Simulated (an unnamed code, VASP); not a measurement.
# Cross-check of GeSe between VASP and the unnamed code

One calculation is typed for both programs; each brings its own data sets. How far apart do they land? Of the first pair: The structure shown is the start of the unnamed-code relaxation below; VASP solves that cell, so the two are compared at the walk's first step.

Method: plane waves, with VASP 6.6.1 beside it; PBEsol with D3(BJ), in the unnamed code.

### 1. The starting structure

The structure is orthorhombic, space group Pnma (No. 62). Conventional cell: a = 10.327 Å, b = 3.769 Å, c = 4.021 Å, α = 90.00°, β = 90.00°, γ = 90.00°. Nearest to Ge lie 6 Se at 2.53 to 3.10 Å and 2 Ge at 3.10 Å. Se has 6 Ge at 2.53 to 3.10 Å nearest. Farther neighbours and most contacts between anions are not listed.

### 2. The unnamed code: relaxation, PBEsol with D3(BJ)

The unnamed code runs on its PAW soft_1 files.

The two programs are compared at the cell with which this relaxation starts, whose forces are those of its first step.

input.yaml reads:

```yaml
crystal:
  lattice:
    - [10.3272253783, 0.0, 0.0]
    - [0.0, 3.7692422802, 0.0]
    - [0.0, 0.0, 4.020584778]
  atoms:
    - { symbol: Ge, position: [0.1143300637, 0.75, 0.9112409235] }
    - { symbol: Ge, position: [0.6143300637, 0.75, 0.5887590765] }
    - { symbol: Ge, position: [0.3856699363, 0.25, 0.4112409235] }
    - { symbol: Ge, position: [0.8856699363, 0.25, 0.0887590765] }
    - { symbol: Se, position: [0.8577737062, 0.75, 0.5098290756] }
    - { symbol: Se, position: [0.3577737062, 0.75, -0.0098290756] }
    - { symbol: Se, position: [0.6422262938, 0.25, 1.0098290756] }
    - { symbol: Se, position: [0.1422262938, 0.25, 0.4901709244] }
kpoints:
  mp_grid: { grid: [4, 8, 8] }
hamiltonian:
  xc: pbesol
  dispersion: d3bj
  pseudopotentials: { kind: paw, paw: { folder: soft_1 }, xc_functional: pbe }
scf:
  occupations: { method: gaussian, width: 0.01 }
output:
  forces: true
  stress: true
  eigenvalues: true
relax:
  adjacent_minimum: "off"
  f_tol: 0.001
  max_steps: 60
  cell: { stress_tol: 0.01, fix: [volume] }
```

Launch:

```sh
$ dft run input.yaml --threads 4 --pin off --max-ram 16384MiB --backend cpu --events-out ev --progress --plain --runs-dir out
```

Numbers of over 12 decimals in the logs are rounded to 6 here.

Log:

```text
Engine: dft, x86_64-unknown-linux-gnu
Pseudopotentials: kind: paw
Pseudopotential: Ge, paw, valence charge 14, recommended cutoff 420 eV (normal), soft_1/Ge.paw
Pseudopotential: Se, paw, valence charge 16, recommended cutoff 420 eV (normal), soft_1/Se.paw
Functional definition: PBEsol
  exchange = pbesol_x
  correlation = pbesol_c
Crystal: 8 atoms, lattice volume = 156.505 Å³
Basis set: ecut = 420 eV, 3103 PW (Γ), exchange–correlation on 144×54×54 points (8 copies of the dense FFT grid, shifted against one another)
Bands: 72, of which v1, the nominal top of the filled ones, is band 60 counted from 1 (59 counted from 0)
Symmetry: 8 space group operations
Space group: Pnma (ITA 62), of the structure as read, at distance tolerance 5.4e-5 Å
k-points: 75 of 256
Non-local potential: Ge, projectors of the file, l = 0: 2, l = 1: 2, l = 2: 3, l = 3: 1
Non-local potential: Se, projectors of the file, l = 0: 2, l = 1: 2, l = 2: 3, l = 3: 1
PAW form: soft (Blöchl's): semilocal exchange-correlation on the pseudo side does not see the compensation charge
PAW frozen core: Ge, regenerated for the run's functional, and the local potential with it (the file was generated under x = pbe(κ = 0.804, μ = 0.219515), c = pbe(β = 0.066725))
PAW frozen core: Se, regenerated for the run's functional, and the local potential with it (the file was generated under x = pbe(κ = 0.804, μ = 0.219515), c = pbe(β = 0.066725))
PAW one-centre angular grid: Ge, 590 points (default); XC on 64 Gauss nodes
PAW one-centre angular grid: Se, 590 points (default); XC on 64 Gauss nodes
Initial density: superposition of atomic densities (chi_scale 0.1, normalization cell, long waves kept (reshape's long-wave potential 0.02 eV rms))
Initial wavefunctions: pseudopotential atomic-orbital guess
Functional: x = pbesol(κ = 0.804, μ = 0.123457), c = pbesol(β = 0.046)
SCF iter   1: F=—  HF=-38716.313013 eV  |F-HF|=—  |Δ(HF+E_count)|=         —  Δρ=3.89e-2  dr2=3.45e0  ethr=3.10e-3  ⟨swp⟩=6.0  Hψ=17725  notcnv=0
preconditioner: auto → Resta (q_TF=auto, 2.610 Å⁻¹)  ε∞=2.8  [insulator: Δε(μ)=0.012 eV  Ē_g=19.816 eV  σ=0.010 eV  W_gap=0.56  n_scr=56 (ndim 8)  ℏωp=26.5 eV  f_vac=0.000  D(μ)=2.38/eV (n_scr^D=6)  ε∞_Penn≈2.8]
SCF iter   2: F=—  HF=-38715.484298 eV  |F-HF|=—  |Δ(HF+E_count)|=   8.29e-1  Δρ=1.93e-2  dr2=8.66e-1  ethr=2.88e-3  ⟨swp⟩=2.0  Hψ=6685  notcnv=0  defer=439
SCF iter   3: F=—  HF=-38715.221215 eV  |F-HF|=—  |Δ(HF+E_count)|=   2.63e-1  Δρ=3.51e-3  dr2=2.55e-2  ethr=7.22e-4  ⟨swp⟩=3.6  Hψ=8493  notcnv=0  defer=439
SCF iter   4: F=—  HF=-38715.203702 eV  |F-HF|=—  |Δ(HF+E_count)|=   1.75e-2  Δρ=1.38e-3  dr2=2.42e-3  ethr=2.12e-5  ⟨swp⟩=3.0  Hψ=8939  notcnv=0  defer=439
SCF iter   5: F=—  HF=-38715.204380 eV  |F-HF|=—  |Δ(HF+E_count)|=   6.78e-4  Δρ=3.14e-4  dr2=1.69e-4  ethr=2.02e-6  ⟨swp⟩=2.0  Hψ=8422  notcnv=0  defer=439
SCF iter   6: F=—  HF=-38715.204354 eV  |F-HF|=—  |Δ(HF+E_count)|=   2.57e-5  Δρ=7.40e-5  dr2=7.08e-6  ethr=1.41e-7  ⟨swp⟩=2.0  Hψ=7962  notcnv=0  defer=439
SCF iter   7: F=—  HF=-38715.204349 eV  |F-HF|=—  |Δ(HF+E_count)|=   5.67e-6  Δρ=1.53e-5  dr2=3.01e-7  ethr=5.90e-9  ⟨swp⟩=2.0  Hψ=9881  notcnv=0  defer=439
SCF iter   8: F=-38715.204348 eV  HF=-38715.204348 eV  |F-HF|=5.01e-9  |Δ(HF+E_count)|=   3.90e-7  Δρ=6.04e-6  dr2=4.43e-8  ethr=8.33e-11  ⟨swp⟩=9.9  Hψ=25936  notcnv=0
SCF 1 converged in 8 iterations: F = -38715.204348 eV  dr2 = 4.43e-8
  greatest PAW one-centre occupation: 1.000 electrons in one spin orbital (limit 2), on the Se atom at site 6 (counted from 0), in its partial waves of l = 2
relax step   1: F+E_penalty+E_count = -38715.20434838 eV  Δ(F+E_penalty+E_count) = +0.000e0 eV  max|allowed force component| = 9.445e-2 eV/Å  Δτ_max = 0.0000 Å  P = +3.607 GPa  Ω = 156.505 Å³  fix = [volume]  reactions: volume +3.607 GPa  (8 SCF iters, dr2 threshold 1.00e-7 eV, accepted)
Basis set: ecut = 420 eV, 3099 PW (Γ), exchange–correlation on 144×54×54 points (8 copies of the dense FFT grid, shifted against one another)
Initial density: handed on by an earlier stage of this run
Initial wavefunctions: those handed on with the density
iter 1 solved again at ethr=4.36e-6 eV; its pass at ethr=3.10e-3 eV (dr2=5.23e-3 eV) is discarded
SCF iter   1: F=—  HF=-38715.206877 eV  |F-HF|=—  |Δ(HF+E_count)|=         —  Δρ=2.76e-3  dr2=5.24e-3  ethr=4.36e-6  ⟨swp⟩=3.4  Hψ=22237  notcnv=0
preconditioner: auto → Resta (q_TF=auto, 2.610 Å⁻¹)  ε∞=2.9  [insulator: Δε(μ)=0.054 eV  Ē_g=19.094 eV  σ=0.010 eV  W_gap=0.75  n_scr=56 (ndim 8)  ℏωp=26.5 eV  f_vac=0.000  D(μ)=1.40/eV (n_scr^D=4)  ε∞_Penn≈2.9]
[...]
Initial wavefunctions: pseudopotential atomic-orbital guess (no wavefunctions were taken with the density)
[...]
preconditioner: auto → Resta (q_TF=auto, 2.610 Å⁻¹)  ε∞=2.9  [insulator: Δε(μ)=0.015 eV  Ē_g=19.108 eV  σ=0.010 eV  W_gap=0.66  n_scr=56 (ndim 8)  ℏωp=26.5 eV  f_vac=0.000  D(μ)=1.74/eV (n_scr^D=4)  ε∞_Penn≈2.9]
[...]
SCF iter   4: F=—  HF=-38715.209481 eV  |F-HF|=—  |Δ(HF+E_count)|=  1.46e-10  Δρ=8.26e-8  dr2=5.40e-12  ethr=1.00e-12  ⟨swp⟩=2.0  Hψ=7958  notcnv=0
iter 5 did not close the SCF: its close was put off for the readings that it lacked (scf_convergence_deferred on its scf_iter line)
SCF iter   5: F=-38715.209481 eV  HF=-38715.209481 eV  |F-HF|=0.00e0  |Δ(HF+E_count)|=  1.46e-11  Δρ=3.85e-8  dr2=9.56e-13  ethr=1.00e-12  ⟨swp⟩=1.0  Hψ=5400  notcnv=0
iter 6 did not close the SCF: its close was put off for the readings that it lacked (scf_convergence_deferred on its scf_iter line)
SCF iter   6: F=-38715.209481 eV  HF=-38715.209481 eV  |F-HF|=0.00e0  |Δ(HF+E_count)|=    0.00e0  Δρ=8.30e-9  dr2=6.94e-14  ethr=1.00e-12  ⟨swp⟩=1.0  Hψ=5400  notcnv=0
iter 7 did not close the SCF: its close was put off for the readings that it lacked (scf_convergence_deferred on its scf_iter line)
SCF iter   7: F=-38715.209481 eV  HF=-38715.209481 eV  |F-HF|=0.00e0  |Δ(HF+E_count)|=  1.46e-11  Δρ=1.19e-9  dr2=2.02e-15  ethr=1.00e-12  ⟨swp⟩=1.0  Hψ=5400  notcnv=0
iter 8 did not close the SCF: its close was put off for the readings that it lacked (scf_convergence_deferred on its scf_iter line)
SCF iter   8: F=-38715.209481 eV  HF=-38715.209481 eV  |F-HF|=0.00e0  |Δ(HF+E_count)|=  7.28e-12  Δρ=3.22e-10  dr2=2.15e-16  ethr=1.00e-12  ⟨swp⟩=1.0  Hψ=5400  notcnv=0
SCF iter   9: F=-38715.209481 eV  HF=-38715.209481 eV  |F-HF|=0.00e0  |Δ(HF+E_count)|=  7.28e-12  Δρ=1.49e-10  dr2=3.34e-17  ethr=1.00e-12  ⟨swp⟩=2.0  Hψ=13949  notcnv=0
SCF 11 converged in 9 iterations: F = -38715.209481 eV  dr2 = 3.34e-17
relax step  11: F+E_penalty+E_count = -38715.20948140 eV  Δ(F+E_penalty+E_count) = -5.471e-6 eV  max|allowed force component| = 7.361e-4 eV/Å  Δτ_max = 0.0000 Å  P = +3.028 GPa  Ω = 156.505 Å³  fix = [volume]  reactions: volume +3.028 GPa  stress off target by 5.69e-3 GPa on what of the cell is left free  SCF on the basis re-selected at this cell (its energy is not comparable with the rows above)  (9 SCF iters)
basis re-selected at this cell: Δ(F+E_penalty+E_count) = -5.471e-6 eV, ΔP = -0.001 GPa vs the last step (what re-selecting the basis moved, of the pressure what is left beyond the Pulay correction that the steps carried, after the strain that the cell walked since its last selection, with what the two solves' SCF thresholds leave and, on support functions, any second-order correction that the steps lacked; it is no m [...]
SCF converged after 9 iterations
Free energy (F): -38715.209481 eV
Harris-Foulkes:  -38715.209481 eV  (|F-HF|=0.00e0)
Internal energy: -38715.209394 eV  (E = F + TS)
E sigma→0 (E₀):  -38715.209438 eV
Entropy (-TS):   -0.000087 eV (-0.011 meV/atom)
Fermi energy:    10.889935 eV
--- Per-component energies (eV) ---
  E_band       = -1863.618125
  E_kinetic    = 818.615931
  E_local      = -17279.999390  (includes V_loc(G=0)·N_el)
  E_nonlocal   = -550.982225
  E_hartree    = 8830.793037
  E_xc         = -630.042509
  E_vxc        = -630.567929  (∫ρ·V_xc dr)
  E_paw        = -16211.753473  (= ΣΔE_a)
  E_vpaw       = -1882.269190  (= ΣTr[D̂ρ^β])
  E_aug_tail   = -0.001395  (compensation charges beyond the density's cutoff)
  E_ewald      = -13696.754511
  E_disp       = -2.790417  (pairwise vdW)
  E_core_change = 7.705558  (= ΣΔE_core)
  E_smearing   = -0.000087  (= −TS)
  E_closure    = -0.000000  (closes the sum)
  Σ components = -38715.209481   (vs F -38715.209481, Δ=0.00e0)
--- Forces (eV/Å), atoms counted from 1 ---
  atom   1  Ge     0.00073607     0.00000000     0.00011280
  atom   2  Ge     0.00073607     0.00000000    -0.00011280
  atom   3  Ge    -0.00073607     0.00000000     0.00011280
  atom   4  Ge    -0.00073607     0.00000000    -0.00011280
  atom   5  Se     0.00039221     0.00000000    -0.00007081
  atom   6  Se     0.00039221     0.00000000     0.00007081
  atom   7  Se    -0.00039221     0.00000000    -0.00007081
  atom   8  Se    -0.00039221     0.00000000     0.00007081
  max |Σ_I F_I| component: 5.42e-20 eV/Å
--- Stress (GPa, compression-positive) ---
        3.024054       0.000000       0.000000
        0.000000       3.033781       0.000000
        0.000000       0.000000       3.026442
  P = ⅓ Tr σ = 3.0281 GPa (30.281 kbar)
--- Band table (eV; the first three rows and the last of 75) ---
  k-point 0: bands = [... 56 lower, 9.1000, 9.1575, 9.7815, 10.2731, 10.7092, 13.6289, 13.7360, 13.8078, ... 8 higher]
  k-point 1: bands = [... 56 lower, 9.1588, 9.5912, 9.6187, 10.3057, 10.6950, 13.3728, 13.7726, 13.7740, ... 8 higher]
  k-point 2: bands = [... 56 lower, 9.2642, 9.5548, 10.2560, 10.4164, 11.0421, 12.3532, 12.5635, 12.9131, ... 8 higher]
  k-point 74: bands = [... 56 lower, 8.9139, 8.9139, 8.9139, 8.9139, 12.8837, 12.8837, 12.8837, 12.8837, ... 8 higher]
--- Relaxed structure (10 steps of the walk, 9 accepted, 1 SCFs on fresh bases) ---
  F+E_penalty+E_count = -38715.20948140 eV   max|allowed force component| = 7.361e-4 eV/Å   (the final SCF, on the basis selected at the relaxed cell)
  cell:  # Å, volume = 156.5045 Å³
    - [10.357002, 0.0, 0.0]
    - [0.0, 3.776771, 0.0]
    - [0.0, 0.0, 4.001033]
  atoms:
    - { symbol: Ge, position: [0.113873, 0.75, 0.916974] }
    - { symbol: Ge, position: [0.613873, 0.75, 0.583026] }
    - { symbol: Ge, position: [0.386127, 0.25, 0.416974] }
    - { symbol: Ge, position: [0.886127, 0.25, 0.083026] }
    - { symbol: Se, position: [0.858211, 0.75, 0.510648] }
    - { symbol: Se, position: [0.358211, 0.75, -0.010648] }
    - { symbol: Se, position: [0.641789, 0.25, 1.010648] }
    - { symbol: Se, position: [0.141789, 0.25, 0.489352] }
```

Run time: 1.9 min. Hardware: 4 threads of Intel Xeon Platinum 8488C (Sapphire Rapids), shared host; peak memory 1 GiB.

### 3. VASP: single point, PBEsol with D3(BJ), start cell, pair 1

The same cell, functional, mesh and smearing now go to VASP, with its own data sets.

Lines of VASP's logs that name or quote its potential files are left out.

INCAR reads:

```
SYSTEM = GeSe
PREC = Accurate
ENCUT = 410
EDIFF = 1E-06
NELM = 120
ISMEAR = 0
SIGMA = 0.01
LREAL = .FALSE.
ALGO = Normal
GGA = PS
IVDW = 12
NBANDS = 49
LORBIT = 11
LWAVE = .FALSE.
LCHARG = .FALSE.
ISIF = 2
LASPH = .TRUE.
GGA_COMPAT = .FALSE.
KPAR = 2
```

POSCAR reads:

```
GeSe
1.0
   10.3272250000      0.0000000000      0.0000000000
    0.0000000000      3.7692420000      0.0000000000
    0.0000000000      0.0000000000      4.0205850000
Ge Se
4 4
Direct
    0.1143300354      0.7500001327      0.9112407772
    0.6143300838      0.7500001327      0.5887590985
    0.3856699162      0.2500001327      0.4112409015
    0.8856699646      0.2500001327      0.0887589741
    0.8577737001      0.7500001327      0.5098290423
    0.3577737485      0.7500001327      0.9901708333
    0.6422263483      0.2500001327      0.0098289179
    0.1422262999      0.2500001327      0.4901709577
```

KPOINTS reads:

```
Automatic mesh
0
Gamma
4 8 8
0 0 0
```

The projector-augmented-wave data sets are Ge_d and Se (PBE family, release 64).

Launch:

```sh
$ mpirun -np 2 vasp_std
```

Log:

```text
[banner, memory and clock lines left out]
running    2 mpi-ranks, on    1 nodes
 distrk:  each k-point on    1 cores,    2 groups
 distr:  one band on    1 cores,    1 groups

 POSCAR found type information on POSCAR GeSe
 POSCAR found :  2 types and       8 ions
|                                                                             |
|               ----> ADVICE to this user running VASP <----                  |
|                                                                             |
|     You enforced a specific xc type in the INCAR file but a different       |
|     [... a line on the potential file left out ...]
|     I HOPE YOU KNOW WHAT YOU ARE DOING!                                     |
|                                                                             |

 LDA part: xc-table for (Slater+PW92), standard interpolation
 POSCAR, INCAR and KPOINTS ok, starting setup
 FFT: planning ... GRIDC
 FFT: planning ... GRID_SOFT
 FFT: planning ... GRID
 WAVECAR not read
 entering main loop
       N       E                     dE             d eps       ncg     rms          rms(c)
DAV:   1     0.841409790141E+03    0.84141E+03   -0.31469E+04  9165   0.329E+03
DAV:   2     0.129824702210E+03   -0.71159E+03   -0.68254E+03  7350   0.879E+02
DAV:   3    -0.249368046307E+02   -0.15476E+03   -0.14797E+03  8468   0.214E+02
DAV:   4    -0.366051536956E+02   -0.11668E+02   -0.11409E+02  8881   0.651E+01
DAV:   5    -0.369444188420E+02   -0.33927E+00   -0.33815E+00  8547   0.118E+01    0.774E+00
DAV:   6    -0.366912133533E+02    0.25321E+00   -0.42570E-01 10316   0.440E+00    0.474E+00
DAV:   7    -0.366544547698E+02    0.36759E-01   -0.23710E-01  9798   0.226E+00    0.651E-01
DAV:   8    -0.366493611482E+02    0.50936E-02   -0.34200E-02  9629   0.152E+00    0.207E-01
DAV:   9    -0.366495266925E+02   -0.16554E-03   -0.30331E-03  8592   0.317E-01    0.676E-02
DAV:  10    -0.366495428643E+02   -0.16172E-04   -0.19963E-04  8941   0.801E-02    0.292E-02
DAV:  11    -0.366495483371E+02   -0.54728E-05   -0.18681E-05 10142   0.338E-02    0.652E-03
DAV:  12    -0.366495474031E+02    0.93400E-06   -0.42634E-06  7404   0.158E-02
   1 F= -.39439168E+02 E0= -.39439133E+02  d E =-.702195E-04
```

(Part 1 of 2 ends here.)

[Lines on the potential files, build, host, timing and source positions are cut from VASP's logs without a mark.]

[Logs are printed without paths, hosts, clocks, repeated set-up lines and the standing remarks that a program may print on its own settings, such as how far it seeks lower states.]

[Hosts, paths, dates, database ids (printed as entryN), source tags and the programs' standing remarks are cut or masked in the printed files.]

[VASP runs that did not converge can be left out without a line of their own.]
